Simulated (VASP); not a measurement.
# NaVCdO4 (Cmcm) in VASP: electric field gradients with r2SCAN

Aim: the electric field gradients of NaVCdO4 with r2SCAN.

Everything below comes from runs of VASP 6.6.1. Logs are shortened: lines on timing, memory, paths and dates and some standing lists are left out, and cuts for length are marked.

## (1) The cell of the first run

The structure is orthorhombic, space group Cmcm (No. 63). The conventional cell has a = 5.825 Å, b = 9.145 Å, c = 7.034 Å, α = 90.00°, β = 90.00°, γ = 90.00°. Within 3.1 Å of Na (site symmetry m2m) lie 6 O at 2.25 to 2.98 Å and 1 V at 3.03 Å. V (site symmetry m2m) has 4 O at 1.69 to 1.75 Å within 2.2 Å. Within 3.0 Å of Cd (site symmetry 2/m) lie 6 O at 2.25 to 2.34 Å. O (site symmetry m) has 1 V at 1.75 Å and 2 Cd at 2.34 Å and 1 Na at 2.44 Å within 2.5 Å. Within 2.3 Å of O (site symmetry m) lie 1 V at 1.69 Å and 1 Cd at 2.25 Å and 1 Na at 2.25 Å.

## (2) Electric field gradients, r2SCAN

The input, POSCAR:

```
NaVCdO4
1.0
    2.9125103579     -4.5724114957      0.0000000000
    2.9125103579      4.5724114957      0.0000000000
    0.0000000000      0.0000000000      7.0335944800
Na V Cd O
2 2 2 8
Direct
    0.3181758200      0.6818241800      0.2500000000
    0.6818241800      0.3181758200      0.7500000000
    0.3504958200      0.6495041800      0.7500000000
    0.6495041800      0.3504958200      0.2500000000
    0.0000000000      0.0000000000      0.5000000000
    0.0000000000      0.0000000000      0.0000000000
    0.7785264300      0.7060953500      0.2500000000
    0.2214735700      0.2939046500      0.7500000000
    0.7060953500      0.7785264300      0.7500000000
    0.2939046500      0.2214735700      0.2500000000
    0.2425686800      0.7574313200      0.5548201600
    0.7574313200      0.2425686800      0.0548201600
    0.2425686800      0.7574313200      0.9451798400
    0.7574313200      0.2425686800      0.4451798400
```

The input, INCAR.step1:

```
SYSTEM = NaVCdO4
ALGO = Normal
EDIFF = 1E-4
ENCUT = 520
GGA = PE
ISMEAR = -1
LASPH = .TRUE.
LCHARG = .FALSE.
LREAL = .FALSE.
LWAVE = .TRUE.
NBANDS = 69
NELM = 100
PREC = Accurate
SIGMA = 0.02
```

The input, INCAR.step2:

```
SYSTEM = NaVCdO4
ALGO = Normal
EDIFF = 1E-8
ENCUT = 520
ISIF = 2
ISMEAR = -1
ISTART = 1
LASPH = .TRUE.
LCHARG = .FALSE.
LEFG = .TRUE.
LMIXTAU = .TRUE.
LREAL = .FALSE.
LWAVE = .FALSE.
METAGGA = R2SCAN
NBANDS = 69
NELM = 100
PREC = Accurate
SIGMA = 0.02
```

The input, KPOINTS:

```
k-points
0
G
  4 4 3
  0 0 0
```

Potentials or basis: VASP PAW PBE potentials, release 64 (Na_pv, V_sv, Cd, O).

Launch:

```
> cat potpaw_PBE.64/Na_pv/POTCAR potpaw_PBE.64/V_sv/POTCAR potpaw_PBE.64/Cd/POTCAR potpaw_PBE.64/O/POTCAR > POTCAR
> cp INCAR.step1 INCAR
> mpirun -np 1 vasp_std > vasp.out
> cp INCAR.step2 INCAR
> mpirun -np 1 vasp_std > vasp.out
```

OUTCAR:

```text
SYSTEM = NaVCdO4
   EDIFF = 1E-8
   ENCUT = 520
   ISIF = 2
   ISMEAR = -1
   ISTART = 1
   LASPH = .TRUE.
   LREAL = .FALSE.
   METAGGA = R2SCAN
   NELM = 100
   PREC = Accurate

 ion  position               nearest neighbor table
   1  0.318  0.682  0.250-  11 2.25  13 2.25
   2  0.682  0.318  0.750-  12 2.25  14 2.25
   3  0.350  0.650  0.750-  11 1.69  13 1.69   8 1.75   9 1.75
   4  0.650  0.350  0.250-  12 1.69  14 1.69   7 1.75  10 1.75
   5  0.000  0.000  0.500-  11 2.25  14 2.25   9 2.34  10 2.34   7 2.34   8 2.34   6 3.52   6 3.52

   6  0.000  0.000  0.000-  12 2.25  13 2.25   9 2.34  10 2.34   7 2.34   8 2.34   5 3.52   5 3.52

   7  0.779  0.706  0.250-   4 1.75   5 2.34   6 2.34
   8  0.221  0.294  0.750-   3 1.75   5 2.34   6 2.34
   9  0.706  0.779  0.750-   3 1.75   5 2.34   6 2.34
  10  0.294  0.221  0.250-   4 1.75   5 2.34   6 2.34
  11  0.243  0.757  0.555-   3 1.69   5 2.25   1 2.25
  12  0.757  0.243  0.055-   4 1.69   6 2.25   2 2.25
  13  0.243  0.757  0.945-   3 1.69   6 2.25   1 2.25
  14  0.757  0.243  0.445-   4 1.69   5 2.25   2 2.25

  LATTYP: Found a base centered orthorhombic cell.
 ALAT       =     5.8250207158
 B/A-ratio  =     1.5699211106
 C/A-ratio  =     1.2074797367

  Lattice vectors:

 A1 = (   2.9125103579,  -4.5724114957,   0.0000000000)
 A2 = (   2.9125103579,   4.5724114957,   0.0000000000)
 A3 = (   0.0000000000,   0.0000000000,   7.0335944800)

Analysis of symmetry for initial positions (statically):
=====================================================================
 Subroutine PRICEL returns:
 Original cell was already a primitive cell.

 Routine SETGRP: Setting up the symmetry group for a
 base centered orthorhombic supercell.

 Subroutine GETGRP returns: Found  8 space group operations
 (whereof  4 operations were pure point group operations)
 out of a pool of  8 trial point group operations.

The static configuration has the point symmetry C_2h.
 The point group associated with its full space group is D_2h.

Analysis of symmetry for dynamics (positions and initial velocities):
=====================================================================
 Subroutine PRICEL returns:
 Original cell was already a primitive cell.

 Routine SETGRP: Setting up the symmetry group for a
 base centered orthorhombic supercell.

 Subroutine GETGRP returns: Found  8 space group operations
 (whereof  4 operations were pure point group operations)
 out of a pool of  8 trial point group operations.

The dynamic configuration has the point symmetry C_2h.
 The point group associated with its full space group is D_2h.

 Subroutine INISYM returns: Found  8 space group operations
 (whereof  4 operations are pure point group operations),
 and found     1 'primitive' translations

----------------------------------------------------------------------------------------

                                     Primitive cell

  volume of cell :     187.3355

  direct lattice vectors                    reciprocal lattice vectors
     2.912510358 -4.572411496  0.000000000     0.171673209 -0.109351488  0.000000000
     2.912510358  4.572411496  0.000000000     0.171673209  0.109351488  0.000000000
     0.000000000  0.000000000  7.033594480     0.000000000  0.000000000  0.142174816

  length of vectors
     5.421223429  5.421223429  7.033594480     0.203542228  0.203542228  0.142174816

  position of ions in fractional coordinates (direct lattice)
     0.318175820  0.681824180  0.250000000
     0.681824180  0.318175820  0.750000000
     0.350495820  0.649504180  0.750000000
     0.649504180  0.350495820  0.250000000
     0.000000000  0.000000000  0.500000000
     0.000000000  0.000000000  0.000000000
     0.778526430  0.706095350  0.250000000
     0.221473570  0.293904650  0.750000000
     0.706095350  0.778526430  0.750000000
     0.293904650  0.221473570  0.250000000
     0.242568680  0.757431320  0.554820160
     0.757431320  0.242568680  0.054820160
     0.242568680  0.757431320  0.945179840
     0.757431320  0.242568680  0.445179840

  ion indices of the primitive-cell ions
   primitive index   ion index
                 1           1
                 2           2
                 3           3
                 4           4
                 5           5
                 6           6
                 7           7
                 8           8
                 9           9
                10          10
[... 74 lines left out ...]
   TEBEG  =    0.0;   TEEND  =   0.0 temperature during run
   PSTRESS=    0.0 pullay stress
   NELECT =     112.0000    total number of electrons
   NUPDOWN=      -1.0000    fix difference up-down
   EMIN   =  10.00;   EMAX   =-10.00  energy-range for DOS
   EFERMI =   0.00;   METHOD = LEGACY
   ISMEAR =    -1;   SIGMA  =   0.02  broadening in eV -4-tet -1-fermi 0-gaus
   EFERMI_NEDOS =   21; number of points for ismear=-14 and -15
   IALGO  =     38    algorithm
   IMIX   =      4    mixing-type and parameters
     AMIX     =   0.40;   BMIX     =  1.00
     AMIX_MAG =   1.60;   BMIX_MAG =  1.00
  volume/ion in A,a.u.               =      13.38        90.30
  Fermi-wavevector in a.u.,A,eV,Ry     =   1.379137  2.606191 25.878545  1.902019
  Thomas-Fermi vector in A             =   2.504134
   LORBIT       =      0    0 simple, 1 ext, 2 COOP (PROOUT), +10 PAW based schemes
   METAGGA = R2SCAN    functional components
   LHFCALC =     F    Hartree Fock is set to
   AEXX    =    0.0000 exact exchange contribution
   IVDW    =     0    specifies the selected vdW correction
   LEPSILON=     F    determine dielectric tensor
   LRPA    =     F    only Hartree local field effects (RPA)
 non-spin polarized calculation
  energy-cutoff  :      520.00
  volume of cell :      187.34
 maximum number of plane-waves:      5065
   NGX = 21   NGY = 21   NGZ = 27

 number of electron     112.0000073 magnetization

 Free energy of the ion-electron system (eV)
  ---------------------------------------------------
  ext. energy  EPLUGINS =         0.00000000
  ---------------------------------------------------
  free energy    TOTEN  =      -154.13504565 eV

  energy without entropy =     -154.13504565  energy(sigma->0) =     -154.13504565

 E-fermi :   1.0955     XC(G=0): -10.6714

 val. band max:        0.6836638970   @ k =   0.5000   0.5000   0.0000
 cond. band min:       4.1704916609   @ k =   0.5000   0.5000   0.0000
 fundamental gap:      3.4868277639
 Fermi energy:         1.0954828705

 k-point     1 :       0.0000    0.0000    0.0000
  band No.  band energies     occupation
      1     -65.5861      2.00000
      2     -65.5861      2.00000
      3     -38.4626      2.00000
      4     -38.4614      2.00000
      5     -38.4378      2.00000
      6     -38.4373      2.00000
[... 983 lines left out ...]
     67       7.5353      0.00000
     68       8.0371      0.00000
 [bands above 68 left out]

------------------------ aborting loop because EDIFF is reached ----------------------------------------

  FORCE on cell =-STRESS in cart. coord.  units (eV):
  Direction    XX          YY          ZZ          XY          YZ          ZX
  --------------------------------------------------------------------------------------
  -------------------------------------------------------------------------------------
  Total        0.2505626     -0.0183727     -0.0441655      0.0000000     -0.0000000      0.0000000
  in kB        2.1429236     -0.1571313     -0.3777231      0.0000000     -0.0000000      0.0000000
  external PRESSURE =       0.5360231 kB  Pullay stress =       0.0000000 kB

 VOLUME and BASIS-vectors are now :
 -----------------------------------------------------------------------------
  energy-cutoff  :      520.00
  volume of cell :      187.34
      direct lattice vectors                 reciprocal lattice vectors
     2.912510358 -4.572411496  0.000000000     0.171673209 -0.109351488  0.000000000
     2.912510358  4.572411496  0.000000000     0.171673209  0.109351488  0.000000000
     0.000000000  0.000000000  7.033594480     0.000000000  0.000000000  0.142174816

 POSITION                                       TOTAL-FORCE (eV/Angst)
 -----------------------------------------------------------------------------------
      2.91251      1.66275      1.75840         0.000000      0.014971     -0.000000
      2.91251     -1.66275      5.27520         0.000000     -0.014971     -0.000000
      2.91251      1.36719      5.27520         0.000000      0.002767     -0.000000
      2.91251     -1.36719      1.75840         0.000000     -0.002767     -0.000000
      0.00000      0.00000      3.51680         0.000000      0.000000     -0.000000
      0.00000      0.00000      0.00000         0.000000      0.000000     -0.000000
      4.32398     -0.33118      1.75840        -0.115988     -0.067283     -0.000000
      1.50104      0.33118      5.27520         0.115988      0.067283     -0.000000
      4.32398      0.33118      5.27520        -0.115988      0.067283     -0.000000
      1.50104     -0.33118      1.75840         0.115988     -0.067283     -0.000000
      2.91251      2.35416      3.90238         0.000000     -0.096449      0.122858
      2.91251     -2.35416      0.38558         0.000000      0.096449      0.122858
      2.91251      2.35416      6.64801         0.000000     -0.096449     -0.122858
      2.91251     -2.35416      3.13121         0.000000      0.096449     -0.122858
 -----------------------------------------------------------------------------------
    total drift:                                0.000000      0.000000      0.000000

  FREE ENERGIE OF THE ION-ELECTRON SYSTEM (eV)
  ---------------------------------------------------
  free  energy   TOTEN  =      -154.1350456453 eV

  energy  without entropy=     -154.1350456453  energy(sigma->0) =     -154.13504565

 Electric field gradients (V/A^2)
---------------------------------------------------------------------
 ion       V_xx      V_yy      V_zz      V_xy      V_xz      V_yz
---------------------------------------------------------------------
   1      13.316     4.506   -17.822    -0.000     0.000     0.000
   2      13.316     4.506   -17.822    -0.000     0.000     0.000
   3       5.774    -7.982     2.208    -0.000    -0.000     0.000
   4       5.774    -7.982     2.208     0.000     0.000    -0.000
   5      40.409   -34.543    -5.866    -0.000     0.000     1.899
   6      40.409   -34.543    -5.866    -0.000     0.000    -1.899
   7      11.096   -12.229     1.133    17.714    -0.000    -0.000
   8      11.096   -12.229     1.133    17.714     0.000    -0.000
   9      11.096   -12.229     1.133   -17.714    -0.000     0.000
  10      11.096   -12.229     1.133   -17.714     0.000     0.000
  11     -12.662    18.392    -5.730     0.000    -0.000   -16.103
  12     -12.662    18.392    -5.730     0.000     0.000    16.103
  13     -12.662    18.392    -5.730     0.000    -0.000    16.103
  14     -12.662    18.392    -5.730     0.000    -0.000   -16.103
---------------------------------------------------------------------

 Electric field gradients after diagonalization (V/A^2)
 (convention: |V_zz| > |V_xx| > |V_yy|)
----------------------------------------------------------------------
 ion       V_xx      V_yy      V_zz     asymmetry (V_yy - V_xx)/ V_zz
----------------------------------------------------------------------
   1      13.316     4.506   -17.822       0.494
   2      13.316     4.506   -17.822       0.494
   3       5.774     2.208    -7.982       0.447
   4       5.774     2.208    -7.982       0.447
   5     -34.668    -5.741    40.409       0.716
   6     -34.668    -5.741    40.409       0.716
   7      20.642     1.133   -21.775       0.896
   8      20.642     1.133   -21.775       0.896
   9      20.642     1.133   -21.775       0.896
  10      20.642     1.133   -21.775       0.896
  11     -13.788   -12.662    26.450       0.043
  12     -13.788   -12.662    26.450       0.043
  13     -13.788   -12.662    26.450       0.043
  14     -13.788   -12.662    26.450       0.043
----------------------------------------------------------------------

           NMR quadrupolar parameters

 Cq : quadrupolar parameter    Cq=e*Q*V_zz/h
 eta: asymmetry parameters     (V_yy - V_xx)/ V_zz
 Q  : nuclear electric quadrupole moment in mb (millibarn)
----------------------------------------------------------------------
 ion       Cq(MHz)       eta       Q (mb)
----------------------------------------------------------------------
   1      -0.043       0.494       1.000
   2      -0.043       0.494       1.000
   3      -0.019       0.447       1.000
   4      -0.019       0.447       1.000
   5       0.098       0.716       1.000
   6       0.098       0.716       1.000
   7      -0.053       0.896       1.000
   8      -0.053       0.896       1.000
   9      -0.053       0.896       1.000
  10      -0.053       0.896       1.000
  11       0.064       0.043       1.000
  12       0.064       0.043       1.000
  13       0.064       0.043       1.000
  14       0.064       0.043       1.000
----------------------------------------------------------------------
```

It took 13 min on 1 thread of Intel Xeon Platinum 8375C at 2.90GHz (Ice Lake), shared host; peak memory 0.41 GiB.

Results:

```yaml
Free_energy: -154.1350 eV
Pressure: 0.1 GPa
Largest_force: 0.156 eV/Å
Band_gap_on_the_k_mesh: 3.49 eV
Largest_electric_field_gradient_by_atom: Na -17.8; V -8.0; Cd +40.4; O -21.8, +26.4 (each value once) V/Å²
```

Forces on the atoms (eV/Å):
```
Na   0.000  0.015  0.000
Na   0.000 -0.015  0.000
V    0.000  0.003  0.000
V    0.000 -0.003  0.000
Cd   0.000  0.000  0.000
Cd   0.000  0.000  0.000
O   -0.116 -0.067  0.000
O    0.116  0.067  0.000
O   -0.116  0.067  0.000
O    0.116 -0.067  0.000
O    0.000 -0.096  0.123
O    0.000  0.096  0.123
O    0.000 -0.096 -0.123
O    0.000  0.096 -0.123
```

Stress tensor (GPa, compression positive):
```
 0.21  0.00  0.00
 0.00 -0.02  0.00
 0.00  0.00 -0.04
```

Electric field gradients, principal values (V/Å²):
```tsv
atom	least	middle	greatest (by size)
1 Na	4.506	13.316	-17.822
2 Na	4.506	13.316	-17.822
3 V	2.208	5.774	-7.982
4 V	2.208	5.774	-7.982
5 Cd	-5.741	-34.668	40.409
6 Cd	-5.741	-34.668	40.409
7 O	1.133	20.642	-21.775
8 O	1.133	20.642	-21.775
9 O	1.133	20.642	-21.775
10 O	1.133	20.642	-21.775
11 O	-12.662	-13.788	26.450
12 O	-12.662	-13.788	26.450
13 O	-12.662	-13.788	26.450
14 O	-12.662	-13.788	26.450
```

Caveat: without QUAD_EFG the Cq values of the log hold for a quadrupole moment of 1 mb, not for the nuclei; the PAW data sets were made with another functional, which shifts forces and pressure a little.
